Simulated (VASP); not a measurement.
# LiB3 (P4/mbm) in VASP: a series of runs, part 2 of 2

VASP 6.6.1. The steps go on from the part before.

### 3 Single point, PBEsol

INCAR reads:

```
PREC = Accurate
ENCUT = 520
EDIFF = 1E-6
ISMEAR = -1
SIGMA = 0.05
LREAL = Auto
LASPH = T
NELM = 80
ALGO = Normal
ISIF = 2
LWAVE = F
LCHARG = T
GGA = PS
LELF = T
LVHAR = T
NBANDS = 70
```

KPOINTS reads:

```
Automatic mesh
0
Gamma
  2 2 1
```

POSCAR reads:

```
LiB3
1.0
    6.0155110000      0.0000000000      0.0000000000
    0.0000000000      6.0155110000      0.0000000000
    0.0000000000      0.0000000000      8.3649350000
Li B
8 24
Direct
    0.1951455163      0.6951362902      0.2499959653
    0.8048526551      0.3048618812      0.2499959653
    0.3048618812      0.1951455163      0.2499959653
    0.6951362902      0.8048526551      0.2499959653
    0.1951455163      0.6951362902      0.7499998506
    0.8048526551      0.3048618812      0.7499998506
    0.3048618812      0.1951455163      0.7499998506
    0.6951362902      0.8048526551      0.7499998506
    0.5000073975      0.5000073975      0.3538700540
    0.0000000000      0.0000000000      0.3538700540
    0.5000073975      0.5000073975      0.1461338313
    0.0000000000      0.0000000000      0.1461338313
    0.6493712670      0.6467945948      0.0000000000
    0.3506269043      0.3532035766      0.0000000000
    0.8506343019      0.1468038210      0.0000000000
    0.1493638695      0.8531943504      0.0000000000
    0.6467945948      0.3506269043      0.0000000000
    0.3532035766      0.6493712670      0.0000000000
    0.1468038210      0.1493638695      0.0000000000
    0.8531943504      0.8506343019      0.0000000000
    0.5000073975      0.5000073975      0.8538739392
    0.0000000000      0.0000000000      0.8538739392
    0.5000073975      0.5000073975      0.6461257619
    0.0000000000      0.0000000000      0.6461257619
    0.6493712670      0.6467945948      0.5000038853
    0.3506269043      0.3532035766      0.5000038853
    0.8506343019      0.1468038210      0.5000038853
    0.1493638695      0.8531943504      0.5000038853
    0.6467945948      0.3506269043      0.5000038853
    0.3532035766      0.6493712670      0.5000038853
    0.1468038210      0.1493638695      0.5000038853
    0.8531943504      0.8506343019      0.5000038853
```

Potentials or basis: VASP PAW PBE potentials, release 64 (Li_sv, B).

Run with:

```bash
cat potpaw_PBE.64/Li_sv/POTCAR potpaw_PBE.64/B/POTCAR > POTCAR
mpirun -np 1 vasp_std > vasp.out
```

It took 2.5 min on 1 thread of Intel Xeon Platinum 8375C at 2.90GHz (Ice Lake), shared host; peak memory 0.37 GiB.

It converged, with:

```
Free energy            : -189.6010 eV
Largest force          : 0.102 eV/Å
Band gap on the k mesh : 0.41 eV
```

Forces on the atoms (eV/Å):
```
Li  -0.015 -0.015  0.000
Li   0.015  0.015  0.000
Li   0.015 -0.015  0.000
Li  -0.015  0.015  0.000
Li  -0.015 -0.015  0.000
Li   0.015  0.015  0.000
Li   0.015 -0.015  0.000
Li  -0.015  0.015  0.000
B   -0.001 -0.001  0.050
B    0.000  0.000  0.050
B   -0.001 -0.001 -0.050
B    0.000  0.000 -0.050
B    0.100 -0.020  0.000
B   -0.099  0.021  0.000
B   -0.099 -0.022  0.000
B    0.099  0.022  0.000
B   -0.021 -0.099  0.000
B    0.021  0.099  0.000
B   -0.022  0.099  0.000
B    0.022 -0.099  0.000
B   -0.001 -0.001  0.050
B    0.000  0.000  0.050
B   -0.001 -0.001 -0.050
B    0.000  0.000 -0.050
B    0.100 -0.020  0.000
B   -0.099  0.021  0.000
B   -0.099 -0.022  0.000
B    0.099  0.022  0.000
B   -0.021 -0.099  0.000
B    0.021  0.099  0.000
B   -0.021  0.100  0.000
B    0.022 -0.099  0.000
```

Levels at points of the mesh, in eV from the valence-band top:
```tsv
k point	band 46	band 47	band 48	band 49	band 50	band 51
(0.00, 0.00, 0.00)	-0.62	-0.18	0.00	0.41	1.57	2.24
(0.50, 0.00, 0.00)	-1.80	-1.47	-1.47	2.32	2.32	2.53
(0.00, 0.50, 0.00)	-1.80	-1.47	-1.47	2.32	2.32	2.53
(0.50, 0.50, 0.00)	-1.67	-0.51	-0.51	1.34	1.34	2.59
```

Caveat: the k points lie up to 0.75 Å⁻¹ apart; the PAW data sets were made with another functional, which shifts forces and pressure a little.

### 4 Single point, PBEsol

INCAR reads:

```
SYSTEM = LiB3
PREC     = Accurate       ! precision mode
ENCUT    = 520            ! plane-wave cutoff, eV
EDIFF    = 1E-6           ! SCF threshold, eV
ISMEAR   = -1             ! smearing method
SIGMA    = 0.05           ! smearing width, eV
LREAL    = Auto         
LASPH    = .True.         ! aspherical terms in the spheres
NELM     = 80             ! most SCF steps
ALGO     = Normal         ! electronic algorithm
ISIF     = 2              ! what is computed and relaxed
LWAVE    = .False.        ! write WAVECAR
LCHARG   = .False.        ! write CHGCAR
GGA      = PS             ! functional
NBANDS   = 70             ! bands
```

KPOINTS reads:

```
Automatic mesh
0
Gamma
  2 2 1
  0 0 0
```

POSCAR reads:

```
LiB3
1.0
    6.0155110000      0.0000000000      0.0000000000
    0.0000000000      6.0155110000      0.0000000000
    0.0000000000      0.0000000000      8.3649350000
Li B
8 24
Direct
    0.1774412847      0.6774320586      0.2499959653
    0.8225568867      0.3225661128      0.2499959653
    0.3225661128      0.1774412847      0.2499959653
    0.6774320586      0.8225568867      0.2499959653
    0.1774412847      0.6774320586      0.7499998506
    0.8225568867      0.3225661128      0.7499998506
    0.3225661128      0.1774412847      0.7499998506
    0.6774320586      0.8225568867      0.7499998506
    0.5000073975      0.5000073975      0.3527463154
    0.0000000000      0.0000000000      0.3527463154
    0.5000073975      0.5000073975      0.1472456152
    0.0000000000      0.0000000000      0.1472456152
    0.6744896651      0.6229728447      0.0000000000
    0.3255251300      0.3770253267      0.0000000000
    0.8255159038      0.1229654472      0.0000000000
    0.1744822676      0.8770327242      0.0000000000
    0.6229728447      0.3255251300      0.0000000000
    0.3770253267      0.6744896651      0.0000000000
    0.1229654472      0.1744822676      0.0000000000
    0.8770327242      0.8255159038      0.0000000000
    0.5000073975      0.5000073975      0.8527502007
    0.0000000000      0.0000000000      0.8527502007
    0.5000073975      0.5000073975      0.6472495004
    0.0000000000      0.0000000000      0.6472495004
    0.6744896651      0.6229728447      0.5000038853
    0.3255251300      0.3770419504      0.5000038853
    0.8255159038      0.1229654472      0.5000038853
    0.1744822676      0.8770327242      0.5000038853
    0.6229728447      0.3255251300      0.5000038853
    0.3770419504      0.6744896651      0.5000038853
    0.1229654472      0.1744822676      0.5000038853
    0.8770327242      0.8255159038      0.5000038853
```

Run with:

```bash
cat potpaw_PBE.64/Li_sv/POTCAR potpaw_PBE.64/B/POTCAR > POTCAR
mpirun -np 1 vasp_std > vasp.out
```

Run time: 2 min. Hardware: 1 thread of Intel Xeon Platinum 8375C at 2.90GHz (Ice Lake), shared host; peak memory 0.37 GiB.

It converged, with:

```yaml
Free_energy: -189.4823 eV
Largest_force: 0.581 eV/Å
Band_gap_on_the_k_mesh: 0.21 eV
```

Forces in eV/Å, atoms in the order of the input:
```
Li   0.075  0.076  0.000
Li  -0.074 -0.076  0.000
Li  -0.076  0.075  0.000
Li   0.076 -0.075  0.000
Li   0.075  0.076  0.000
Li  -0.074 -0.076  0.000
Li  -0.076  0.075  0.000
Li   0.076 -0.075  0.000
B    0.000  0.000  0.581
B    0.000  0.000  0.581
B   -0.001  0.000 -0.580
B    0.000  0.000 -0.580
B   -0.308 -0.044  0.000
B    0.307  0.045  0.000
B    0.307 -0.044  0.000
B   -0.307  0.044  0.000
B   -0.044  0.306  0.000
B    0.045 -0.308  0.000
B   -0.044 -0.307  0.000
B    0.044  0.307  0.000
B   -0.001  0.000  0.580
B    0.000  0.000  0.580
B    0.000  0.000 -0.581
B    0.000  0.000 -0.581
B   -0.307 -0.044  0.000
B    0.306  0.043  0.000
B    0.307 -0.044  0.000
B   -0.306  0.044  0.000
B   -0.044  0.306  0.000
B    0.044 -0.307  0.000
B   -0.043 -0.306  0.000
B    0.044  0.307  0.000
```

Levels at points of the mesh, in eV from the valence-band top:
| k point | band 46 | band 47 | band 48 | band 49 | band 50 | band 51 |
| --- | --- | --- | --- | --- | --- | --- |
| (0.00, 0.00, 0.00) | -0.37 | -0.26 | 0.00 | 0.21 | 2.04 | 2.42 |
| (0.50, 0.00, 0.00) | -1.52 | -1.25 | -1.25 | 2.10 | 2.10 | 2.15 |
| (0.00, 0.50, 0.00) | -1.52 | -1.25 | -1.25 | 2.10 | 2.10 | 2.15 |
| (0.50, 0.50, 0.00) | -1.47 | -0.23 | -0.23 | 0.84 | 0.84 | 2.47 |

Caveat: the k points lie up to 0.75 Å⁻¹ apart; the PAW data sets were made with another functional, which shifts forces and pressure a little.

### 5 Summary

| cell | gap on the mesh (eV) | largest force (eV/Å) |
| --- | --- | --- |
| as given, atomic positions A | 0.25 | 0.26 |
| as given, atomic positions B | 0.41 | 0.10 |
| as given, atomic positions C | 0.21 | 0.58 |

Alike in all rows: task single point; level PBEsol; potentials or basis VASP PAW PBE potentials, release 64 (Li_sv, B); no spin polarisation; k mesh 2 × 2 × 1; cutoff (eV) 520; smearing fermi-dirac 0.05 eV.

Caveats: all runs use coarse meshes; the PAW data sets were made with another functional, which shifts forces and pressure a little.

Absolute energies hang on the potentials; compare differences alone.
